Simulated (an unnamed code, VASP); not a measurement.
# GaP (F-43m) in two plane-wave programs

Wanted: the spread between two codes on one cell, functional and k mesh. The cell is taken from a series of runs on this material, whose earlier steps may have relaxed, scaled, displaced or heated it; both programs get it as it stands.

Calculated with the unnamed code; plane waves, with VASP 6.6.1 beside it; HSE06.

## (1) Starting point

The structure is cubic, space group F-43m (No. 216). The conventional cell has a = 5.439 Å, b = 5.439 Å, c = 5.439 Å, α = 90.00°, β = 90.00°, γ = 90.00°. Nearest to Ga lie 4 P at 2.36 Å. Nearest to P lie 4 Ga at 2.36 Å. Farther neighbours are not listed.

Structure file:

```xyz
2
Lattice="0.0000 2.7194 2.7194 2.7194 0.0000 2.7194 2.7194 2.7194 0.0000" Properties=species:S:1:pos:R:3 pbc="T T T"
Ga    0.0000    0.0000    0.0000
P     4.0792    4.0792    4.0792
```

## (2) VASP: single point, HSE06

A single point takes one fixed geometry, so differences don't come from the geometry; what else differs is listed under the comparison.

Lines of VASP's logs that name or quote its potential files are left out.

The run reads the wave functions of an earlier VASP run, which isn't shown here.

File INCAR:

```
SYSTEM = GaP
PREC = Accurate
ENCUT = 400
EDIFF = 1E-06
NELM = 100
ISMEAR = 0
SIGMA = 0.01
LREAL = .FALSE.
ALGO = Normal
LHFCALC = .TRUE.
AEXX = 0.25
GGA = PE
HFSCREEN = 0.208
LASPH = .TRUE.
NBANDS = 15
PRECFOCK = Fast
LORBIT = 11
LWAVE = .FALSE.
LCHARG = .FALSE.
KPAR = 4
ISIF = 2
```

File POSCAR:

```
GaP
1.0
    0.0000000000      2.7194432600      2.7194432600
    2.7194432600      0.0000000000      2.7194432600
    2.7194432600      2.7194432600      0.0000000000
Ga P
1 1
Direct
    0.0000000000      0.0000000000      0.0000000000
    0.7500000000      0.7500000000      0.7500000000
```

File KPOINTS:

```
Automatic mesh
0
Gamma
4 4 4
0 0 0
```

PAW data sets: Ga_d and P (PBE family, release 64).

The run is started by

```bash
> mpirun -np 4 vasp_std
```

Numbers of over 12 decimals in the logs are rounded to 6 here.

Log:

```text
[banner, memory and clock lines left out]
running    4 mpi-ranks, on    1 nodes
 distrk:  each k-point on    1 cores,    4 groups
 distr:  one band on    1 cores,    1 groups

 POSCAR found type information on POSCAR GaP
 POSCAR found :  2 types and       2 ions
 LDA part: xc-table for (Slater+PW92), standard interpolation
 found WAVECAR, reading the header
 POSCAR, INCAR and KPOINTS ok, starting setup
 FFT: planning ... GRIDC
 FFT: planning ... GRID_SOFT
 FFT: planning ... GRID
 reading WAVECAR
 the WAVECAR file was read successfully
 initial charge from wavefunction
 entering main loop
       N       E                     dE             d eps       ncg     rms          rms(c)
DAV:   1    -0.106701546668E+02   -0.10670E+02   -0.52509E-01   342   0.166E+01    0.130E+00
DAV:   2    -0.106646677321E+02    0.54869E-02   -0.55159E-02   337   0.383E+00    0.108E+00
DAV:   3    -0.106631638128E+02    0.15039E-02   -0.58811E-03   310   0.141E+00    0.631E-01
DAV:   4    -0.106629140106E+02    0.24980E-03   -0.93925E-04   320   0.331E-01    0.337E-01
DAV:   5    -0.106628329635E+02    0.81047E-04   -0.98958E-05   275   0.814E-02    0.192E-01
DAV:   6    -0.106628104196E+02    0.22544E-04   -0.19606E-05   283   0.377E-02    0.107E-01
DAV:   7    -0.106628018704E+02    0.85492E-05   -0.31084E-06   289   0.165E-02    0.598E-02
DAV:   8    -0.106627984895E+02    0.33809E-05   -0.89001E-07   183   0.815E-03    0.333E-02
DAV:   9    -0.106627968989E+02    0.15906E-05   -0.47279E-07   120   0.549E-03    0.172E-02
DAV:  10    -0.106627963026E+02    0.59625E-06   -0.16560E-07   120   0.330E-03
   1 F= -.10662796E+02 E0= -.10662796E+02  d E =-.141168E-20
```

From OUTCAR (step 2):

```text
ion  position               nearest neighbor table
   1  0.000  0.000  0.000-   2 2.36   2 2.36   2 2.36   2 2.36
   2  0.750  0.750  0.750-   1 2.36   1 2.36   1 2.36   1 2.36

  LATTYP: Found a face centered cubic cell.
 ALAT       =     5.4388865200

 Subroutine GETGRP returns: Found 24 space group operations
 (whereof 24 operations were pure point group operations)

The static configuration has the point symmetry T_d .

 Found      8 irreducible k-points:

   k-points           NKPTS =      8   k-points in BZ     NKDIM =     64   number of bands    NBANDS=     15

   dimension x,y,z NGX =    28 NGY =   28 NGZ =   28
   dimension x,y,z NGXF=    56 NGYF=   56 NGZF=   56

   ENCUT  =  400.0 eV  29.40 Ry    5.42 a.u.   6.27  6.27  6.27*2*pi/ulx,y,z

   NELECT =      18.0000    total number of electrons

 k-points in reciprocal lattice and weights: Automatic mesh
   0.00000000  0.00000000  0.00000000       0.016
   0.25000000  0.00000000  0.00000000       0.125
   0.50000000  0.00000000  0.00000000       0.062
   0.25000000  0.25000000  0.00000000       0.094
   0.50000000  0.25000000  0.00000000       0.375
  -0.25000000  0.25000000  0.00000000       0.188
   0.50000000  0.50000000  0.00000000       0.047
  -0.25000000  0.50000000  0.25000000       0.094

  exchange ACFDT corr.  =         0.00000000  see jH, gK, PRB 81, 115126

 average (electrostatic) potential at core
       1 -58.3051       2 -79.7250

 E-fermi :   4.3566

 k-point     1 :       0.0000    0.0000    0.0000
  band No.  band energies     occupation
    ...
      5     -12.6774      2.00000
      6      -9.5168      2.00000
      7       4.2936      2.00000
      8       4.2936      2.00000
      9       4.2936      2.00000
     10       7.1904      0.00000
     11       9.0709      0.00000
     12       9.0709      0.00000
     13       9.0709      0.00000
     14      14.2028      0.00000
    ...

 k-point     2 :       0.2500    0.0000    0.0000
  band No.  band energies     occupation
    ...
      5     -12.6767      2.00000
      6      -8.6757      2.00000
      7       0.1254      2.00000
      8       3.5793      2.00000
      9       3.5793      2.00000
     10       7.3827      0.00000
     11       9.9856      0.00000
     12       9.9856      0.00000
     13      11.7614      0.00000
     14      14.3295      0.00000
    ...

 k-point     3 :       0.5000    0.0000    0.0000
  band No.  band energies     occupation
    ...
      5     -12.6718      2.00000
      6      -7.2651      2.00000
      7      -2.9655      2.00000
      8       3.0724      2.00000
      9       3.0724      2.00000
     10       6.8530      0.00000
     11       9.9163      0.00000
     12       9.9163      0.00000
     13      13.5776      0.00000
     14      16.5206      0.00000
    ...

  Total        0.3354613      0.3354613      0.3354613      0.0000000      0.0000000      0.0000000
  in kB       13.3623562     13.3623562     13.3623562      0.0000000      0.0000000      0.0000000
  external PRESSURE =      13.3623562 kB  Pullay stress =       0.0000000 kB

  energy-cutoff  :      400.00
  volume of cell :       40.22
      direct lattice vectors                 reciprocal lattice vectors
     0.000000000  2.719443260  2.719443260    -0.183861163  0.183861163  0.183861163
     2.719443260  0.000000000  2.719443260     0.183861163 -0.183861163  0.183861163
     2.719443260  2.719443260  0.000000000     0.183861163  0.183861163 -0.183861163

 POSITION                                       TOTAL-FORCE (eV/Angst)
 -----------------------------------------------------------------------------------
      0.00000      0.00000      0.00000        -0.000000     -0.000000      0.000000
      4.07916      4.07916      4.07916         0.000000      0.000000     -0.000000
 -----------------------------------------------------------------------------------
    total drift:                                0.000037      0.000039      0.000017

  FREE ENERGIE OF THE ION-ELECTRON SYSTEM (eV)
  ---------------------------------------------------
  free  energy   TOTEN  =       -10.6627963026 eV

  energy  without entropy=      -10.6627963026  energy(sigma->0) =      -10.66279630

 total charge
# of ion       s       p       d       tot
------------------------------------------
    1        0.815   0.865  10.032  11.712
    2        1.003   1.570   0.000   2.574
--------------------------------------------------
tot          1.819   2.435  10.032  14.286

[... 3 further parts left out ...]
```

The k-mesh is coarse for exact exchange; levels may shift by about 0.1 eV on a finer one.

## (3) the unnamed code: single point, HSE06

The unnamed code runs on its PAW soft_1 files.

The same cell, functional and mesh now go to the unnamed code.

File input.yaml:

```yaml
crystal:
  lattice:
    - [0.0, 2.71944326, 2.71944326]
    - [2.71944326, 0.0, 2.71944326]
    - [2.71944326, 2.71944326, 0.0]
  atoms:
    - { symbol: Ga, position: [0.0, 0.0, 0.0] }
    - { symbol: P, position: [0.75, 0.75, 0.75] }
basis:
  ecutwfc: 420.0
  ecutrho_ratio: 4
  xc_grid: 2
  fft_grid_basis: typed
  precision: f64
kpoints:
  mp_grid: { grid: [4, 4, 4] }
  band_path: { path: [VBM, CBM], npoints: 1 }
hamiltonian:
  xc: hse06
  pseudopotentials:
    kind: paw
    paw: { folder: soft_1, P: "soft_1/P.paw", Ga: "soft_1/Ga.paw" }
scf:
  max_iter: 60
  occupations: { method: fixed }
output:
  forces: true
checkpoint:
  write: "../host.hyb.run"
  compress: false
  write_wavefunctions: true
  write_every: 100000
```

The run is started by

```bash
> dft run input.yaml --threads 32 --pin off --max-ram 84787MiB --backend cuda --events-out ev --progress --plain --runs-dir out --max-vram 78GiB
```

Log:

```text
Engine: dft, aarch64-unknown-linux-gnu
Pseudopotentials: kind: paw
Pseudopotential: Ga, paw, valence charge 13, recommended cutoff 420 eV (normal), soft_1/Ga.paw
Pseudopotential: P, paw, valence charge 5, recommended cutoff 420 eV (normal), soft_1/P.paw
Functional definition: HSE06
  parameter a = 0.25
  parameter omega = 0.11/bohr
  exchange = pbe_x - a*pbe_x_sr(omega) + a*exact_x_sr(omega)
  correlation = pbe_c
davidson cushion auto → on  (no smearing: the cushion is to keep the highest requested band from converging to the state above it; pin scf.eigensolver.cushion to override)
[...]
Crystal: 2 atoms, lattice volume = 40.223 Å³
Basis set: ecut = 420 eV, 749 PW (Γ), exchange–correlation on 54×54×54 points (8 copies of the dense FFT grid, shifted against one another)
Bands: 13, of which v1, the nominal top of the filled ones, is band 9 counted from 1 (8 counted from 0)
Symmetry: 24 space group operations
Space group: F-43m (ITA 216), of the structure as read, at distance tolerance 3.4e-5 Å
k-points: 8 of 64 (time reversal used)
Non-local potential: Ga, projectors of the file, l = 0: 2, l = 1: 2, l = 2: 3, l = 3: 1
Non-local potential: P, projectors of the file, l = 0: 2, l = 1: 2, l = 2: 1
PAW form: soft (Blöchl's): semilocal exchange-correlation on the pseudo side does not see the compensation charge
PAW frozen core: Ga, regenerated for the run's functional, and the local potential with it (the file was generated under x = pbe(κ = 0.804, μ = 0.219515), c = pbe(β = 0.066725))
PAW frozen core: P, regenerated for the run's functional, and the local potential with it (the file was generated under x = pbe(κ = 0.804, μ = 0.219515), c = pbe(β = 0.066725))
PAW one-centre angular grid: Ga, 590 points (default); XC on 64 Gauss nodes
PAW one-centre angular grid: P, 110 points (default); XC on 64 Gauss nodes
Initial density: superposition of atomic densities (chi_scale 0.1, normalization cell, long waves kept (reshape's long-wave potential 0.00 eV rms))
Initial wavefunctions: pseudopotential atomic-orbital guess
[...]
Functional: x = pbe(κ = 0.804, μ = 0.219515), c = pbe(β = 0.066725), warm-up for x = pbe(κ = 0.804, μ = 0.219515) + 0.25 (exact − pbe) at short range (hse, ω = 0.207870 Å⁻¹), c = pbe(β = 0.066725); HSE06 as pw.x's `hse` composes it (authors' and Libxc's form: `xc: wpbeh`)
SCF iter   1: F=—  HF=-4539.551071 eV  |Δ(HF+E_count)|=         —  Δρ=4.74e-2  dr2=7.70e-1  Hψ=351
preconditioner: auto → none  [insulator: Δε(μ)=1.946 eV  Ē_g=15.318 eV  n_scr=14 (ndim 8)  ℏωp=24.8 eV  f_vac=0.000]
SCF iter   2: F=—  HF=-4539.413044 eV  |Δ(HF+E_count)|=   1.38e-1  Δρ=2.37e-2  dr2=1.22e-1  Hψ=278
[...]
SCF iter   5: F=-4539.406252 eV  HF=-4539.406241 eV  |Δ(HF+E_count)|=   2.11e-4  Δρ=5.08e-4  dr2=4.87e-5  Hψ=286
SCF 1 stopped early in 5 iterations: F = -4539.406252 eV  dr2 = 4.87e-5
  greatest PAW one-centre occupation: 0.994 electrons in one spin orbital (limit 2), on the Ga atom at site 0 (counted from 0), in its partial waves of l = 2
[...]
Exchange kernel: α = 0.2500, screened, ω = 0.2079 Å⁻¹, Wigner–Seitz truncation, v(0) = 1020.7432 eV·Å³, q-mesh 4×4×4, nearest image of the exchange supercell L = 15.38 Å, pair-density grid 15×15×15, without the augmentation charges, whose exchange is taken in its separable form by FFT convolution over the k-point mesh (sized by the pseudopotential files, 24×24×24 at the most), smooth part of the exact exchange by den
Frozen-core exchange: fock
SCF iter   1: F=—  HF=-4540.496741 eV  |Δ(HF+E_count)|=         —  Δρ=1.46e-2  dr2=3.45e-2  Hψ=592
preconditioner: auto → none  [insulator: Δε(μ)=2.266 eV  Ē_g=18.281 eV  n_scr=14 (ndim 8)  ℏωp=24.8 eV  f_vac=0.010]
SCF iter   2: F=—  HF=-4540.482095 eV  |Δ(HF+E_count)|=   1.46e-2  Δρ=2.25e-3  dr2=2.54e-3  Hψ=448
[...]
SCF iter   6: F=-4540.488629 eV  HF=-4540.488636 eV  |Δ(HF+E_count)|=   1.37e-4  Δρ=1.73e-4  dr2=5.23e-6  Hψ=463
SCF 2 stopped early in 6 iterations: F = -4540.488629 eV  dr2 = 5.23e-6
hybrid outer 1: dexx = +7.670e-3 eV, tail = 4.75e-5 eV
[...]
Exchange kernel: α = 0.2500, screened, ω = 0.2079 Å⁻¹, Wigner–Seitz truncation, v(0) = 1020.7432 eV·Å³, q-mesh 4×4×4, nearest image of the exchange supercell L = 15.38 Å, pair-density grid 15×15×15, without the augmentation charges, whose exchange is taken in its separable form by FFT convolution over the k-point mesh (sized by the pseudopotential files, 24×24×24 at the most), smooth part of the exact exchange by den
Frozen-core exchange: fock
SCF iter   1: F=—  HF=-4540.488451 eV  |Δ(HF+E_count)|=         —  Δρ=4.48e-5  dr2=9.78e-7  Hψ=256
[...]
SCF iter   2: F=—  HF=-4540.488453 eV  |Δ(HF+E_count)|=   1.73e-6  Δρ=2.69e-5  dr2=2.03e-7  Hψ=416
SCF iter   3: F=-4540.488453 eV  HF=-4540.488453 eV  |Δ(HF+E_count)|=   1.13e-8  Δρ=7.31e-6  dr2=1.54e-8  Hψ=247
SCF 3 converged in 3 iterations: F = -4540.488453 eV  dr2 = 1.54e-8
  Residual-converged pass: ⟨swp⟩=3.1  Hψ=283  notcnv=0  max |occ|·‖R‖ = 6.5e-6 eV (tolerance 6.7e-6 eV)  dr2=1.64e-8  dr2_onsite=9.86e-9  max |Δocc| = 0.0e0
hybrid outer 2: dexx = +8.109e-7 eV, tail = 6.18e-8 eV, Δε = 5.63e-3 eV (about 2.77e-4 eV left of the loop's levels)
[...]
NSCF: frozen V_eff on 16 k-points, pencils in batches of 32, up to order 60
[...]
NSCF: frozen V_eff on 16 k-points, pencils in batches of 32, up to order 60
[...]
NSCF: frozen V_eff on 16 k-points, pencils in batches of 32, up to order 60
[...]
NSCF: frozen V_eff on 13 k-points, pencils in batches of 32, up to order 60
[...]
NSCF: frozen V_eff on 5 k-points
[...]
NSCF: frozen V_eff on 7 k-points
[...]
NSCF: frozen V_eff on 4 k-points
[...]
NSCF: frozen V_eff on 7 k-points
[...]
NSCF: frozen V_eff on 4 k-points
[...]
NSCF: frozen V_eff on 5 k-points
[...]
NSCF: frozen V_eff on 5 k-points
[...]
NSCF: frozen V_eff on 5 k-points
[...]
NSCF: frozen V_eff on 2 k-points
hybrid SCF converged: 2 outer / 9 inner (+5 warm-up), last move |dexx| = 8.11e-7 eV, tail = 6.18e-8 eV
Stability not checked: this state was not tested for a lower state beside it, because the functional holds exact exchange (a hybrid, or Hartree-Fock), whose exchange loop this test does not read (fock_operator; see scf.lower_state_search)
Free energy (F): -4540.488453 eV
Frozen-core exchange: fock
Harris-Foulkes:  -4540.488453 eV  (|F-HF|=2.69e-9)
Internal energy: -4540.488453 eV  (E = F + TS)
E sigma→0 (E₀):  -4540.488453 eV
Fermi energy:    6.729813 eV
--- Per-component energies (eV) ---
  E_band       = -94.280489
  E_kinetic    = 180.554352
  E_local      = -1675.024502  (includes V_loc(G=0)·N_el)
  E_nonlocal   = -59.571131
  E_hartree    = 1019.618774
  E_xc         = -110.115254
  E_vxc        = -94.616232  (∫ρ·V_xc dr)
  E_exx        = -56.340906  (= α·E_x^exact, valence–valence)
  E_paw        = -2524.198395  (= ΣΔE_a)
  E_vpaw       = -372.176486  (= ΣTr[D̂ρ^β])
  E_aug_tail   = -0.000228  (compensation charges beyond the density's cutoff)
  E_ewald      = -1315.447793
  E_core_change = 0.036599  (= ΣΔE_core)
  E_smearing   = -0.000000  (= −TS)
  E_closure    = 0.000031  (closes the sum)
  Σ components = -4540.488453   (vs F -4540.488453, Δ=0.00e0)
--- Forces (eV/Å), atoms counted from 1 ---
  atom   1  Ga     0.00000000    -0.00000000     0.00000000
  atom   2  P      0.00000000    -0.00000000     0.00000000
  max |Σ_I F_I| component: 2.96e-16 eV/Å
--- Band table (eV; the first three rows and the last of 8) ---
  k-point 0: bands = [... 5 lower, -7.0793, 6.7298, 6.7298, 6.7298, 9.6292, 11.5049]
  k-point 1: bands = [... 5 lower, -6.2384, 2.5613, 6.0150, 6.0150, 9.8205, 12.4176]
  k-point 2: bands = [... 5 lower, -4.8271, -0.5309, 5.5075, 5.5075, 9.2916, 12.3471]
  k-point 7: bands = [... 5 lower, -3.7405, -0.3732, 2.8155, 3.0152, 12.2469, 12.7500]
  guard bands above this table: 2 of the run's 13 bands. The solve was not asked for them (output.publish_guard_bands: true or output.eigenvalues: true publishes all)
```

Run time: 12 s. Hardware: 1 × NVIDIA GB200 (shared by up to 2 runs) with 32 threads of Arm Neoverse V2, shared host; peak memory 0.99 GiB.

## (4) Comparison

Known differences besides the potentials themselves: exact exchange at q = 0 is treated differently, which shows on coarse meshes; VASP keeps PBE cores, the unnamed code makes them for the functional; fixed occupations in the unnamed code, narrow Gaussian smearing in VASP; the cutoff is 420 eV in the unnamed code and 400 eV in VASP; VASP takes a coarser grid for exact exchange (PRECFOCK = Fast). Total energies have different zeros and are not compared.

The two programs side by side:

```
              quantity  unnamed  VASP  difference
gap on the k mesh (eV)   2.292  2.295      -0.003
```

A gap on the mesh is an upper bound, since the band edges may lie between its points.

## (5) Results

| Quantity | Value |
| --- | --- |
| difference in gap on the k mesh (single point, HSE06) | -0.0034 eV |

In words: The difference in gap on the k mesh is -0.0034 eV (single point, HSE06), within the 0.08 eV picked in this series as the mark of a large difference. Such differences can come from data sets, numerical settings and the points named under the comparisons, not from the functional's error against experiment.

[Lines on the potential files, build, host, timing and source positions are cut from VASP's logs without a mark.]

[Logs are printed without paths, hosts, clocks, repeated set-up lines and the standing remarks that a program may print on its own settings, such as how far it seeks lower states.]

[Hosts, paths, dates, database ids (printed as entryN), source tags and the programs' standing remarks are cut or masked in the printed files.]

[VASP runs that did not converge can be left out without a line of their own.]
